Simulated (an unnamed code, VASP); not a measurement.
## TiSb2 (I4/mcm): VASP beside the unnamed code

One calculation is typed for both programs; each brings its own data sets. How far apart do they land? The cell is taken from a series of runs on this material, whose earlier steps may have relaxed, scaled, displaced or heated it; both programs get it as it stands.

Program: the unnamed code. Level of theory: plane waves, with VASP 6.6.1 beside it; r2SCAN. Results are calculated unless marked as measured.

## (1) Set-up

Symmetry: I4/mcm, No. 140, tetragonal system. The conventional cell has a = 6.703 Å, b = 6.703 Å, c = 5.796 Å, α = 90.00°, β = 90.00°, γ = 90.00°. Nearest to Ti lie 2 Ti at 2.90 Å and 8 Sb at 2.93 Å. Nearest to Sb lie 1 Sb at 2.88 Å and 4 Ti at 2.93 Å. Farther neighbours are not listed.

Coordinates:

```xyz
6
Lattice="-3.3515 3.3515 2.8980 3.3515 -3.3515 2.8980 3.3515 3.3515 -2.8980" Properties=species:S:1:pos:R:3 pbc="T T T"
Ti    0.0000    0.0000    1.4490
Ti    0.0000    0.0000    4.3470
Sb    2.3324    1.0191    2.8980
Sb   -1.0191    2.3324    2.8980
Sb    1.0191    2.3324    0.0000
Sb    4.3706    1.0191    0.0000
```

## (2) VASP: relaxation of cell and atoms, r2SCAN

The relaxed volume is the usual yardstick between codes: in a stiff, nearly cubic crystal its relative difference is about their pressure difference at one cell divided by the bulk modulus.

Lines of VASP's logs that name or quote its potential files are left out.

Input file INCAR:

```
SYSTEM = TiSb2
PREC = Accurate
ENCUT = 550
EDIFF = 1E-07
NELM = 120
ISMEAR = -1
SIGMA = 0.05
LREAL = .FALSE.
ALGO = Normal
METAGGA = R2SCAN
LASPH = .TRUE.
NBANDS = 28
LORBIT = 11
LWAVE = .FALSE.
LCHARG = .FALSE.
ISIF = 3
IBRION = 2
NSW = 80
EDIFFG = -0.005
GGA_COMPAT = .FALSE.
NELMIN = 4
LMIXTAU = .TRUE.
KPAR = 2
```

Input file POSCAR:

```
TiSb2
1.0
   -3.3514550000      3.3514550000      2.8979890000
    3.3514550000     -3.3514550000      2.8979890000
    3.3514550000      3.3514550000     -2.8979890000
Ti Sb
2 4
Direct
    0.2499999137      0.2499999137      0.0000000000
    0.7499999137      0.7499999137      0.0000000000
    0.6520385922      0.8479614078      0.5000000000
    0.8479614078      0.3479614078      0.1959228156
    0.3479614078      0.1520385922      0.5000000000
    0.1520385922      0.6520385922      0.8040771844
```

Input file KPOINTS:

```
Automatic mesh
0
Gamma
9 9 9
0 0 0
```

The projector-augmented-wave data sets are Ti_sv and Sb (PBE family, release 64).

On the command line:

```bash
mpirun -np 2 vasp_std
```

Numbers of over 12 decimals in the logs are rounded to 6 here.

Log:

```text
[banner, memory and clock lines left out]
running    2 mpi-ranks, on    1 nodes
 distrk:  each k-point on    1 cores,    2 groups
 distr:  one band on    1 cores,    1 groups

 POSCAR found type information on POSCAR TiSb
 POSCAR found :  2 types and       6 ions
|                                                                             |
|               ----> ADVICE to this user running VASP <----                  |
|                                                                             |
|     You enforced a specific xc type in the INCAR file but a different       |
|     [... a line on the potential file left out ...]
|     I HOPE YOU KNOW WHAT YOU ARE DOING!                                     |
|                                                                             |

 LDA part: xc-table for (None), standard interpolation
 POSCAR, INCAR and KPOINTS ok, starting setup
 FFT: planning ... GRIDC
 FFT: planning ... GRID_SOFT
 FFT: planning ... GRID
 WAVECAR not read
 entering main loop
       N       E                     dE             d eps       ncg     rms          rms(c)
DAV:   1     0.365425211435E+03    0.36543E+03   -0.20895E+04  4208   0.164E+03
DAV:   2    -0.809089444160E+02   -0.44633E+03   -0.43729E+03  4440   0.453E+02
DAV:   3    -0.135163592664E+03   -0.54255E+02   -0.53129E+02  6964   0.136E+02
DAV:   4    -0.140950321301E+03   -0.57867E+01   -0.57428E+01  6768   0.378E+01
DAV:   5    -0.141312975543E+03   -0.36265E+00   -0.36242E+00  6044   0.802E+00    0.150E+01
DAV:   6    -0.133650760357E+03    0.76622E+01   -0.39043E+01  6240   0.508E+01    0.737E+00
DAV:   7    -0.131270160255E+03    0.23806E+01   -0.13130E+01  6004   0.222E+01    0.460E+00
DAV:   8    -0.130281011488E+03    0.98915E+00   -0.19801E+00  5552   0.763E+00    0.107E+00
DAV:   9    -0.131016251649E+03   -0.73524E+00   -0.16765E+00  4896   0.750E+00    0.103E+00
DAV:  10    -0.131206597325E+03   -0.19035E+00   -0.37837E-01  4564   0.511E+00    0.405E-01
DAV:  11    -0.131176792256E+03    0.29805E-01   -0.91974E-02  4988   0.229E+00    0.334E-01
DAV:  12    -0.131221162627E+03   -0.44370E-01   -0.32216E-02  5536   0.119E+00    0.143E-01
DAV:  13    -0.131226411201E+03   -0.52486E-02   -0.69169E-03  4932   0.660E-01    0.119E-01
DAV:  14    -0.131226146592E+03    0.26461E-03   -0.15154E-03  5400   0.285E-01    0.630E-02
[...]
DAV:  18    -0.131226258786E+03    0.36497E-05   -0.15283E-06  6684   0.889E-03    0.944E-03
DAV:  19    -0.131226290296E+03   -0.31510E-04   -0.21653E-05  4812   0.413E-02    0.616E-03
DAV:  20    -0.131226288657E+03    0.16391E-05   -0.14186E-06  6144   0.915E-03    0.350E-03
DAV:  21    -0.131226289136E+03   -0.47859E-06   -0.52005E-08  2860   0.187E-03    0.255E-03
DAV:  22    -0.131226287426E+03    0.17098E-05   -0.33660E-07  4028   0.511E-03    0.120E-03
DAV:  23    -0.131226288421E+03   -0.99523E-06   -0.67101E-08  2744   0.266E-03    0.977E-04
DAV:  24    -0.131226287881E+03    0.54034E-06   -0.33646E-08  2712   0.114E-03    0.497E-04
DAV:  25    -0.131226287812E+03    0.69176E-07   -0.11325E-08  2688   0.866E-04
   1 F= -.13122629E+03 E0= -.13122040E+03  d E =-.131226E+03
[...]
2 F= -.13122640E+03 E0= -.13122055E+03  d E =-.114707E-03
[...]
3 F= -.13122640E+03 E0= -.13122055E+03  d E =-.115164E-03
 curvature:  -0.53 expect dE=-0.360E-04 dE for cont linesearch -0.336E-08
 trial: gam= 0.31385 g(F)=  0.167E-04 g(S)=  0.507E-04 ort =-0.117E-05 (trialstep = 0.102E+01)
 search vector abs. value=  0.882E-04
 bond charge predicted
       N       E                     dE             d eps       ncg     rms          rms(c)
DAV:   1    -0.131226624757E+03   -0.22181E-03   -0.60607E-03  5784   0.763E-01    0.119E-01
DAV:   2    -0.131226539786E+03    0.84971E-04   -0.31740E-03  6064   0.412E-01    0.610E-02
DAV:   3    -0.131226428758E+03    0.11103E-03   -0.79753E-04  5964   0.157E-01    0.254E-02
DAV:   4    -0.131226423856E+03    0.49019E-05   -0.62795E-05  6564   0.560E-02    0.685E-03
DAV:   5    -0.131226425706E+03   -0.18502E-05   -0.10258E-05  5772   0.210E-02    0.510E-03
DAV:   6    -0.131226428089E+03   -0.23827E-05   -0.68059E-06  5284   0.213E-02    0.980E-04
DAV:   7    -0.131226430331E+03   -0.22424E-05   -0.32370E-06  5352   0.131E-02    0.112E-03
DAV:   8    -0.131226430453E+03   -0.12210E-06   -0.21183E-07  3716   0.312E-03    0.747E-04
DAV:   9    -0.131226430466E+03   -0.12903E-07   -0.10009E-07  2516   0.248E-03
   4 F= -.13122643E+03 E0= -.13122061E+03  d E =-.274907E-04
 trial-energy change:   -0.000027  1 .order   -0.000022   -0.000068    0.000024
 step:   0.8099(harm=  0.7524)  dis= 0.00049  next Energy=  -131.226433 (dE=-0.299E-04)
 reached required accuracy - stopping structural energy minimisation
```

OUTCAR, selected parts (step 2):

```text
ion  position               nearest neighbor table
   1  0.250  0.250  0.000-   2 2.90   2 2.90   3 2.93   6 2.93   4 2.93   5 2.93   5 2.93   3 2.93
                             4 2.93   6 2.93
   2  0.750  0.750  0.000-   1 2.90   1 2.90   5 2.93   3 2.93   6 2.93   4 2.93   3 2.93   4 2.93
                             5 2.93   6 2.93
   3  0.652  0.848  0.500-   5 2.88   1 2.93   2 2.93   2 2.93   1 2.93   5 3.44   5 3.44   6 3.54
                             4 3.54   6 3.54   4 3.54   4 3.60   4 3.60   6 3.60   6 3.60
   4  0.848  0.348  0.196-   6 2.88   1 2.93   2 2.93   2 2.93   1 2.93   6 3.44   6 3.44   3 3.54
                             5 3.54   5 3.54   3 3.54   5 3.60   3 3.60   5 3.60   3 3.60
   5  0.348  0.152  0.500-   3 2.88   2 2.93   1 2.93   1 2.93   2 2.93   3 3.44   3 3.44   6 3.54
                             4 3.54   6 3.54   4 3.54   4 3.60   4 3.60   6 3.60   6 3.60
   6  0.152  0.652  0.804-   4 2.88   1 2.93   2 2.93   2 2.93   1 2.93   4 3.44   4 3.44   5 3.54
                             3 3.54   3 3.54   5 3.54   5 3.60   3 3.60   3 3.60   5 3.60

  LATTYP: Found a body centered tetragonal cell.
 ALAT       =     6.7029100000
 C/A-ratio  =     0.8646957814

 Subroutine GETGRP returns: Found 16 space group operations
 (whereof  8 operations were pure point group operations)

The static configuration has the point symmetry C_4h.
 The point group associated with its full space group is D_4h.

 Found     75 irreducible k-points:

   k-points           NKPTS =     75   k-points in BZ     NKDIM =     75   number of bands    NBANDS=     28

   dimension x,y,z NGX =    42 NGY =   42 NGZ =   42
   dimension x,y,z NGXF=    84 NGYF=   84 NGZF=   84

   ENCUT  =  550.0 eV  40.42 Ry    6.36 a.u.  10.62 10.62 10.62*2*pi/ulx,y,z

   NELECT =      44.0000    total number of electrons

 k-points in reciprocal lattice and weights: Automatic mesh
   0.00000000  0.00000000  0.00000000       0.001
   0.11111111 -0.00000000  0.00000000       0.011
   0.22222222  0.00000000  0.00000000       0.011
   0.33333333  0.00000000 -0.00000000       0.011
   0.44444444  0.00000000  0.00000000       0.011
   0.11111111  0.11111111  0.00000000       0.011
   0.22222222  0.11111111  0.00000000       0.022
   0.33333333  0.11111111 -0.00000000       0.022
   0.44444444  0.11111111 -0.00000000       0.022
[...]
-0.44444444  0.44444444  0.44444444       0.005
  -0.44444444 -0.44444444  0.44444444       0.003

 average (electrostatic) potential at core
       1 -76.1139       2 -76.1139       3 -88.2538       4 -88.2538       5 -88.2537
       6 -88.2538

 E-fermi :   9.5756

 k-point     1 :       0.0000    0.0000    0.0000
  band No.  band energies     occupation
    ...
     18       6.3949      2.00000
     19       6.3949      2.00000
     20       6.8678      2.00000
     21       7.8374      2.00000
     22       8.5825      2.00000
     23      10.0395      0.00019
     24      10.5098      0.00000
     25      11.1860      0.00000
     26      11.1860      0.00000
     27      11.5676      0.00000
    ...

 k-point     2 :       0.1111   -0.0000    0.0000
  band No.  band energies     occupation
    ...
     18       6.6802      2.00000
     19       6.7093      2.00000
     20       6.9434      2.00000
     21       7.8182      2.00000
     22       8.5891      2.00000
     23      10.2356      0.00000
     24      10.5028      0.00000
     25      11.0965      0.00000
     26      11.1333      0.00000
     27      11.5474      0.00000
    ...

 k-point     3 :       0.2222    0.0000    0.0000
  band No.  band energies     occupation
    ...
     18       6.8826      2.00000
     19       7.3103      2.00000
     20       7.7185      2.00000
     21       7.9601      2.00000
     22       8.6571      2.00000
     23      10.4497      0.00000
     24      10.4909      0.00000
     25      10.8841      0.00000
     26      10.9273      0.00000
     27      11.5632      0.00000
    ...

  Total        0.0177316      0.0177316      0.0058321      0.0000000      0.0000000     -0.0000000
  in kB        0.2180378      0.2180378      0.0717154      0.0000000      0.0000000     -0.0000000
  external PRESSURE =       0.1692637 kB  Pullay stress =       0.0000000 kB

  energy-cutoff  :      550.00
  volume of cell :      130.29
      direct lattice vectors                 reciprocal lattice vectors
    -3.351389959  3.351389959  2.900126093     0.000000000  0.149191830  0.172406297
     3.351389959 -3.351389959  2.900126093     0.149191830  0.000000000  0.172406297
     3.351389959  3.351389959 -2.900126093     0.149191830  0.149191830  0.000000000

 POSITION                                       TOTAL-FORCE (eV/Angst)
 -----------------------------------------------------------------------------------
      3.35139      3.35139     -1.45006        -0.000000     -0.000000      0.000000
      3.35139      3.35139      1.45006         0.000000      0.000000      0.000000
      2.33391      1.01748      2.90013        -0.002410      0.002410      0.000000
     -1.01748      2.33391      2.90013        -0.002410     -0.002410      0.000000
      1.01748      2.33391      0.00000         0.002410     -0.002410      0.000000
      4.36887      1.01748      0.00000         0.002410      0.002410     -0.000000
 -----------------------------------------------------------------------------------
    total drift:                               -0.000008      0.000007      0.000754

  FREE ENERGIE OF THE ION-ELECTRON SYSTEM (eV)
  ---------------------------------------------------
  free  energy   TOTEN  =      -131.2264304664 eV

  energy  without entropy=     -131.2147804378  energy(sigma->0) =     -131.22060545

 reached required accuracy - stopping structural energy minimisation

 total charge
# of ion       s       p       d       tot
------------------------------------------
    1        2.151   6.102   1.950  10.202
    2        2.151   6.102   1.950  10.202
    3        1.136   1.266   0.047   2.450
    4        1.136   1.266   0.047   2.450
    5        1.136   1.266   0.047   2.450
    6        1.136   1.266   0.047   2.450
--------------------------------------------------
tot          8.846  17.269   4.088  30.204

[... 3 further parts left out ...]
```

CONTCAR:

```
TiSb2
   1.00000000000000
    -3.3513899585824936    3.3513899585824936    2.9001260933051154
     3.3513899585824936   -3.3513899585824936    2.9001260933051154
     3.3513899585824936    3.3513899585824936   -2.9001260933051154
  Ti              Sb
     2     4
Direct
     0.2499999137000017    0.2499999137000017    1.0000000000000000
     0.7499999137000017    0.7499999137000017    1.0000000000000000
     0.6517998298196205    0.8482001701803795    0.5000000000000000
     0.8482001701803795    0.3482001701803795    0.1964003403607590
     0.3482001701803795    0.1517998298196205    0.5000000000000000
     0.1517998298196205    0.6517998298196205    0.8035996596392411
```

The run keeps the 16 symmetry operations of its start, so it cannot find a distortion of lower symmetry.

(Part 1 of 2 ends here.)

[Lines on the potential files, build, host, timing and source positions are cut from VASP's logs without a mark.]

[Logs are printed without paths, hosts, clocks, repeated set-up lines and the standing remarks that a program may print on its own settings, such as how far it seeks lower states.]

[Hosts, paths, dates, database ids (printed as entryN), source tags and the programs' standing remarks are cut or masked in the printed files.]

[VASP runs that did not converge can be left out without a line of their own.]
